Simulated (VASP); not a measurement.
# NaWO3 (P4/mmm) in VASP: further runs

NaWO3 is run at these levels: PBEsol; tasks: single point.

Program: VASP 6.6.1. These are calculated values, not measurements. Logs are shortened: lines on timing, memory, paths and dates and some standing lists are left out, and cuts for length are marked.

**1. The cell of the first run**

It takes space group P4/mmm (No. 123, tetragonal). Conventional cell: a = 3.792 Å, b = 3.792 Å, c = 3.966 Å, α = 90.00°, β = 90.00°, γ = 90.00°. Na (site symmetry 4/mmm) has 12 O at 2.68 to 2.74 Å and 8 W at 3.33 Å within 3.5 Å. Within 2.5 Å of W (site symmetry 4/mmm) lie 6 O at 1.90 to 1.98 Å. O (site symmetry 4/mmm) has 2 W at 1.98 Å and 4 Na at 2.68 Å and 8 O at 2.74 Å within 2.8 Å. Within 2.5 Å of O (site symmetry mmm) lie 2 W at 1.90 Å.

**2. Single point, PBEsol (strain -0.015 along x and y, +0.030 along z)**

File INCAR:

```
  PREC = Accurate
  ENCUT = 520
  EDIFF = 1E-6
  ISMEAR = 0
  SIGMA = 0.15
  LREAL = F
  LASPH = T
  NELM = 100
  ALGO = Normal
  ISIF = 2
  LWAVE = F
  LCHARG = T
  GGA = PS
  LELF = T
  LVHAR = T
  NBANDS = 28
```

File KPOINTS:

```
regular mesh
0
Gamma
  12 12 12
```

File POSCAR:

```
NaWO3
1.0
    3.7922500000      0.0000000000      0.0000000000
    0.0000000000      3.7922500000      0.0000000000
    0.0000000000      0.0000000000      3.9655000000
Na W O
1 1 3
Direct
    0.0000000000      0.0000000000      0.0000000000
    0.5000000000      0.5000000000      0.5000000000
    0.5000000000      0.5000000000      0.0000000000
    0.0000000000      0.5000000000      0.5000000000
    0.5000000000      0.0000000000      0.5000000000
```

Potentials or basis: VASP PAW PBE potentials, release 64 (Na_pv, W_sv, O).

Run with:

```console
cat potpaw_PBE.64/Na_pv/POTCAR potpaw_PBE.64/W_sv/POTCAR potpaw_PBE.64/O/POTCAR > POTCAR
mpirun -np 1 vasp_std > vasp.out
```

OUTCAR:

```text
PREC = Accurate
   ENCUT = 520
   EDIFF = 1E-6
   ISMEAR = 0
   LREAL = F
   LASPH = T
   NELM = 100
   ISIF = 2
   GGA = PS

 ion  position               nearest neighbor table
   1  0.000  0.000  0.000-
   2  0.500  0.500  0.500-   4 1.90   5 1.90   5 1.90   4 1.90   3 1.98   3 1.98
   3  0.500  0.500  0.000-   2 1.98   2 1.98
   4  0.000  0.500  0.500-   2 1.90   2 1.90
   5  0.500  0.000  0.500-   2 1.90   2 1.90

  LATTYP: Found a simple tetragonal cell.
 ALAT       =     3.7922500000
 C/A-ratio  =     1.0456852792

  Lattice vectors:

 A1 = (   3.7922500000,   0.0000000000,   0.0000000000)
 A2 = (   0.0000000000,   3.7922500000,   0.0000000000)
 A3 = (   0.0000000000,   0.0000000000,   3.9655000000)

Analysis of symmetry for initial positions (statically):
=====================================================================
 Subroutine PRICEL returns:
 Original cell was already a primitive cell.

 Routine SETGRP: Setting up the symmetry group for a
 simple tetragonal supercell.

 Subroutine GETGRP returns: Found 16 space group operations
 (whereof 16 operations were pure point group operations)
 out of a pool of 16 trial point group operations.

The static configuration has the point symmetry D_4h.

Analysis of symmetry for dynamics (positions and initial velocities):
=====================================================================
 Subroutine PRICEL returns:
 Original cell was already a primitive cell.

 Routine SETGRP: Setting up the symmetry group for a
 simple tetragonal supercell.

 Subroutine GETGRP returns: Found 16 space group operations
 (whereof 16 operations were pure point group operations)
 out of a pool of 16 trial point group operations.

The dynamic configuration has the point symmetry D_4h.

 Subroutine INISYM returns: Found 16 space group operations
 (whereof 16 operations are pure point group operations),
 and found     1 'primitive' translations

----------------------------------------------------------------------------------------

                                     Primitive cell

  volume of cell :      57.0285

  direct lattice vectors                    reciprocal lattice vectors
     3.792250000  0.000000000  0.000000000     0.263695695  0.000000000  0.000000000
     0.000000000  3.792250000  0.000000000     0.000000000  0.263695695  0.000000000
     0.000000000  0.000000000  3.965500000     0.000000000  0.000000000  0.252175009

  length of vectors
     3.792250000  3.792250000  3.965500000     0.263695695  0.263695695  0.252175009

  position of ions in fractional coordinates (direct lattice)
     0.000000000  0.000000000  0.000000000
     0.500000000  0.500000000  0.500000000
     0.500000000  0.500000000  0.000000000
     0.000000000  0.500000000  0.500000000
     0.500000000  0.000000000  0.500000000

  ion indices of the primitive-cell ions
   primitive index   ion index
                 1           1
                 2           2
                 3           3
                 4           4
                 5           5

----------------------------------------------------------------------------------------

 KPOINTS: regular mesh

Automatic generation of k-mesh.
 Grid dimensions read from file:
 generate k-points for:   12   12   12

 Generating k-lattice:

  Cartesian coordinates                     Fractional coordinates (reciprocal lattice)
     0.021974641  0.000000000  0.000000000     0.083333333  0.000000000  0.000000000
     0.000000000  0.021974641  0.000000000     0.000000000  0.083333333  0.000000000
     0.000000000  0.000000000  0.021014584     0.000000000  0.000000000  0.083333333

  Length of vectors
     0.021974641  0.021974641  0.021014584

  Shift w.r.t. Gamma in fractional coordinates (k-lattice)
     0.000000000  0.000000000  0.000000000

 Subroutine IBZKPT returns following result:
 ===========================================

 Found    196 irreducible k-points:

 Following reciprocal coordinates:
            Coordinates               Weight
  0.000000  0.000000  0.000000      1.000000
  0.083333  0.000000  0.000000      4.000000
  0.166667  0.000000  0.000000      4.000000
  0.250000  0.000000  0.000000      4.000000
  0.333333  0.000000  0.000000      4.000000
  0.416667  0.000000  0.000000      4.000000
[... 16 lines left out ...]
  0.333333  0.333333  0.000000      4.000000
  0.416667  0.333333  0.000000      8.000000
 [... further k-points ...]
   k-points           NKPTS =    196   k-points in BZ     NKDIM =    196   number of bands    NBANDS=     28
   number of dos      NEDOS =    301   number of ions     NIONS =      5
   total plane-waves  NPLWV =  23520
   dimension x,y,z NGX =    28 NGY =   28 NGZ =   30
   dimension x,y,z NGXF=    56 NGYF=   56 NGZF=   60
   ions per type =               1   1   3
   NGX,Y,Z   is equivalent  to a cutoff of  12.27, 12.27, 12.58 a.u.
   NGXF,Y,Z  is equivalent  to a cutoff of  24.55, 24.55, 25.15 a.u.
 SYSTEM =  unknown system
   PREC   = accura    normal or accurate (medium, high low for compatibility)
   ISTART =      0    job   : 0-new  1-cont  2-samecut
   ICHARG =      2    charge: 1-file 2-atom 10-const
   ISPIN  =      1    spin polarized calculation?
   LNONCOLLINEAR =      F non collinear calculations
   LSORBIT =      F    spin-orbit coupling
   LASPH  =      T    aspherical Exc in radial PAW
   ENCUT  =  520.0 eV  38.22 Ry    6.18 a.u.   7.05  7.05  7.37*2*pi/ulx,y,z
   NELM   =    100;   NELMIN=  2; NELMDL= -5     # of ELM steps
   EDIFF  = 0.1E-05   stopping-criterion for ELM
   LREAL  =      F    real-space projection
   EDIFFG = 0.1E-04   stopping-criterion for IOM
   NSW    =      0    number of steps for IOM
   IBRION =     -1    ionic relax: 0-MD 1-quasi-New 2-CG
   NFREE  =      0    steps in history (QN), initial steepest desc. (CG)
   ISIF   =      2    stress and relaxation
   ISYM   =      2    0-nonsym 1-usesym 2-fastsym
   POTIM  = 0.5000    time-step for ionic-motion
   TEBEG  =    0.0;   TEEND  =   0.0 temperature during run
   PSTRESS=    0.0 pullay stress
   NELECT =      39.0000    total number of electrons
   NUPDOWN=      -1.0000    fix difference up-down
   EMIN   =  10.00;   EMAX   =-10.00  energy-range for DOS
   EFERMI =   0.00;   METHOD = LEGACY
   ISMEAR =     0;   SIGMA  =   0.15  broadening in eV -4-tet -1-fermi 0-gaus
   EFERMI_NEDOS =   21; number of points for ismear=-14 and -15
   IALGO  =     38    algorithm
   IMIX   =      4    mixing-type and parameters
     AMIX     =   0.40;   BMIX     =  1.00
     AMIX_MAG =   1.60;   BMIX_MAG =  1.00
  volume/ion in A,a.u.               =      11.41        76.97
  Fermi-wavevector in a.u.,A,eV,Ry     =   1.442334  2.725615 28.304559  2.080326
  Thomas-Fermi vector in A             =   2.560865
   LORBIT       =      0    0 simple, 1 ext, 2 COOP (PROOUT), +10 PAW based schemes
   GGA     = PS    functional components
   LHFCALC =     F    Hartree Fock is set to
   AEXX    =    0.0000 exact exchange contribution
   IVDW    =     0    specifies the selected vdW correction
   LEPSILON=     F    determine dielectric tensor
   LRPA    =     F    only Hartree local field effects (RPA)
 non-spin polarized calculation
 Gauss-broadening in eV      SIGMA  =   0.15
  energy-cutoff  :      520.00
  volume of cell :       57.03
 maximum number of plane-waves:      1556
   NGX = 15   NGY = 15   NGZ = 15

 number of electron      38.9999971 magnetization

 Free energy of the ion-electron system (eV)
  ---------------------------------------------------
  ext. energy  EPLUGINS =         0.00000000
  ---------------------------------------------------
  free energy    TOTEN  =       -41.50593422 eV

  energy without entropy =      -41.49560970  energy(sigma->0) =      -41.50077196

 E-fermi :   6.2452     XC(G=0): -11.1195

 val. band max:        6.2379233985   @ k =   0.5000   0.1667   0.1667
 cond. band min:       6.2494418651   @ k =   0.0000   0.0000   0.2500
 fundamental gap:      0.0115184666
 Fermi energy:         6.2452215796

 k-point     1 :       0.0000    0.0000    0.0000
  band No.  band energies     occupation
      1     -69.8824      2.00000
      2     -34.2361      2.00000
      3     -34.2361      2.00000
      4     -34.1252      2.00000
      5     -18.2408      2.00000
      6     -18.2221      2.00000
[... 20 lines left out ...]
     27      14.7131      0.00000
     28      17.4346      0.00000

 k-point     2 :       0.0833    0.0000    0.0000
  band No.  band energies     occupation
      1     -69.8823      2.00000
      2     -34.2427      2.00000
      3     -34.2358      2.00000
      4     -34.1249      2.00000
      5     -18.2406      2.00000
      6     -18.2253      2.00000
[... 20 lines left out ...]
     27      14.8184      0.00000
     28      17.3956      0.00000

 k-point     3 :       0.1667    0.0000    0.0000
  band No.  band energies     occupation
      1     -69.8822      2.00000
      2     -34.2606      2.00000
      3     -34.2350      2.00000
      4     -34.1240      2.00000
      5     -18.2403      2.00000
      6     -18.2339      2.00000
[... 20 lines left out ...]
     27      15.1577      0.00000
     28      17.5070      0.00000

 k-point     4 :       0.2500    0.0000    0.0000
  band No.  band energies     occupation
      1     -69.8820      2.00000
      2     -34.2849      2.00000
      3     -34.2339      2.00000
      4     -34.1229      2.00000
      5     -18.2456      2.00000
      6     -18.2398      2.00000
[... 578 lines left out ...]
     27      15.6546      0.00000
     28      16.0273      0.00000

 k-point    23 :       0.3333    0.3333    0.0000
  band No.  band energies     occupation
      1     -69.8813      2.00000
      2     -34.3055      2.00000
      3     -34.3052      2.00000
      4     -34.1184      2.00000
      5     -18.2467      2.00000
      6     -18.2401      2.00000
[... 20 lines left out ...]
     27      15.3687      0.00000
     28      15.9247      0.00000

 k-point    24 :       0.4167    0.3333    0.0000
  band No.  band energies     occupation
      1     -69.8812      2.00000
      2     -34.3229      2.00000
      3     -34.3045      2.00000
      4     -34.1175      2.00000
      5     -18.2493      2.00000
      6     -18.2399      2.00000
[... 20 lines left out ...]
     27      15.6684      0.00000
     28      15.9005      0.00000

 [... further k-points ...]

------------------------ aborting loop because EDIFF is reached ----------------------------------------

  FORCE on cell =-STRESS in cart. coord.  units (eV):
  Direction    XX          YY          ZZ          XY          YZ          ZX
  --------------------------------------------------------------------------------------
  -------------------------------------------------------------------------------------
  Total        4.9172131      4.9172131     -2.1186461      0.0000000     -0.0000000      0.0000000
  in kB      138.1458171    138.1458171    -59.5219470      0.0000000     -0.0000000      0.0000000
  external PRESSURE =      72.2565624 kB  Pullay stress =       0.0000000 kB

 VOLUME and BASIS-vectors are now :
 -----------------------------------------------------------------------------
  energy-cutoff  :      520.00
  volume of cell :       57.03
      direct lattice vectors                 reciprocal lattice vectors
     3.792250000  0.000000000  0.000000000     0.263695695  0.000000000  0.000000000
     0.000000000  3.792250000  0.000000000     0.000000000  0.263695695  0.000000000
     0.000000000  0.000000000  3.965500000     0.000000000  0.000000000  0.252175009

 POSITION                                       TOTAL-FORCE (eV/Angst)
 -----------------------------------------------------------------------------------
      0.00000      0.00000      0.00000         0.000000      0.000000      0.000000
      1.89613      1.89613      1.98275         0.000000      0.000000      0.000000
      1.89613      1.89613      0.00000         0.000000      0.000000      0.000000
      0.00000      1.89613      1.98275         0.000000      0.000000      0.000000
      1.89613      0.00000      1.98275         0.000000      0.000000      0.000000
 -----------------------------------------------------------------------------------
    total drift:                                0.000000      0.000000      0.000000

  FREE ENERGIE OF THE ION-ELECTRON SYSTEM (eV)
  ---------------------------------------------------
  free  energy   TOTEN  =       -41.5059342212 eV

  energy  without entropy=      -41.4956096959  energy(sigma->0) =      -41.50077196
```

It took 2.3 min on 1 thread of AMD EPYC 9R45 (Zen 5), shared host; peak memory 0.34 GiB.

What came out:

```yaml
Free_energy: -41.5059 eV
Pressure: 7.2 GPa
Band_gap_on_the_k_mesh: zero (an odd number of electrons rules out a gap without spin polarisation)
```

Levels at points of the mesh, in eV from the Fermi level:
| k point | band 16 | band 17 | band 18 | band 19 | band 20 | band 21 | band 22 | band 23 |
| --- | --- | --- | --- | --- | --- | --- | --- | --- |
| (0.00, 0.00, 0.00) | -4.14 | -3.85 | -3.81 | -3.81 | -1.59 | -1.59 | -1.58 | 2.08 |
| (0.50, 0.00, 0.00) | -5.36 | -4.56 | -3.98 | -3.82 | -1.48 | 1.89 | 1.91 | 3.09 |
| (0.50, 0.50, 0.00) | -4.85 | -4.82 | -4.82 | -3.04 | 1.96 | 1.96 | 3.37 | 3.93 |
| (0.00, 0.00, 0.50) | -5.62 | -4.71 | -4.02 | -4.02 | -1.51 | 1.29 | 1.29 | 3.85 |
| (0.50, 0.00, 0.50) | -5.23 | -5.18 | -4.89 | -3.00 | 1.33 | 1.92 | 2.98 | 5.08 |
| (0.50, 0.50, 0.50) | -8.13 | -3.03 | -2.97 | -2.97 | 3.03 | 3.03 | 3.40 | 4.78 |

Caveat: the cell differs from its parent crystal (strain -0.015 along x and y, +0.030 along z); the cell stands under pressure; the PAW data sets were made with another functional, which shifts forces and pressure a little; spin-orbit coupling is left out, which moves the levels of the heavy elements; an odd number of electrons without spin polarisation forces a metal; a magnetic or distorted state may lie lower.

**3. Single point, PBEsol (strain +0.015 along x and y, -0.030 along z)**

File INCAR:

```
  PREC = Accurate
  ENCUT = 520
  EDIFF = 1E-6
  ISMEAR = 0
  SIGMA = 0.15
  LREAL = False
  LASPH = True
  NELM = 80
  ALGO = Normal
  ISIF = 2
  LWAVE = False
  LCHARG = True
  GGA = PS
  LELF = True
  LVHAR = True
  NBANDS = 28
```

File KPOINTS:

```
Automatic mesh
0
Gamma
  12 12 12
```

POSCAR: that of step 2 with these lines changed.

```diff
@@ -2,5 +2,5 @@
 1.0
-    3.7922500000      0.0000000000      0.0000000000
-    0.0000000000      3.7922500000      0.0000000000
-    0.0000000000      0.0000000000      3.9655000000
+    3.9077500000      0.0000000000      0.0000000000
+    0.0000000000      3.9077500000      0.0000000000
+    0.0000000000      0.0000000000      3.7345000000
 Na W O
```

Potentials or basis: VASP PAW PBE potentials, release 64 (Na_pv, W_sv, O).

Run with:

```console
cat potpaw_PBE.64/Na_pv/POTCAR potpaw_PBE.64/W_sv/POTCAR potpaw_PBE.64/O/POTCAR > POTCAR
mpirun -np 1 vasp_std > vasp.out
```

It took 2.4 min on 1 thread of AMD EPYC 9R45 (Zen 5), shared host; peak memory 0.34 GiB.

It converged, with:

```yaml
Free_energy: -41.4904 eV
Pressure: 7.3 GPa
Band_gap_on_the_k_mesh: zero (an odd number of electrons rules out a gap without spin polarisation)
```

Stress tensor (GPa, compression positive):
```
-0.50  0.00  0.00
 0.00 -0.50  0.00
 0.00  0.00 22.89
```

Levels at points of the mesh, in eV from the Fermi level:
```tsv
k point	band 17	band 18	band 19	band 20	band 21	band 22
(0.00, 0.00, 0.00)	-3.86	-3.86	-3.84	-1.62	-1.60	-1.60
(0.50, 0.00, 0.00)	-4.66	-4.07	-3.90	-1.52	1.45	1.47
(0.50, 0.50, 0.00)	-5.35	-4.88	-3.00	1.48	1.48	2.78
(0.00, 0.00, 0.50)	-4.56	-3.91	-3.91	-1.49	2.12	2.12
(0.50, 0.00, 0.50)	-4.94	-4.90	-3.06	1.52	2.15	3.26
(0.50, 0.50, 0.50)	-3.04	-3.04	-2.97	2.83	3.29	3.29
```

Caveat: the cell differs from its parent crystal (strain +0.015 along x and y, -0.030 along z); the cell stands under pressure; the PAW data sets were made with another functional, which shifts forces and pressure a little; spin-orbit coupling is left out, which moves the levels of the heavy elements; an odd number of electrons without spin polarisation forces a metal; a magnetic or distorted state may lie lower.

[end of part 1 of 2]
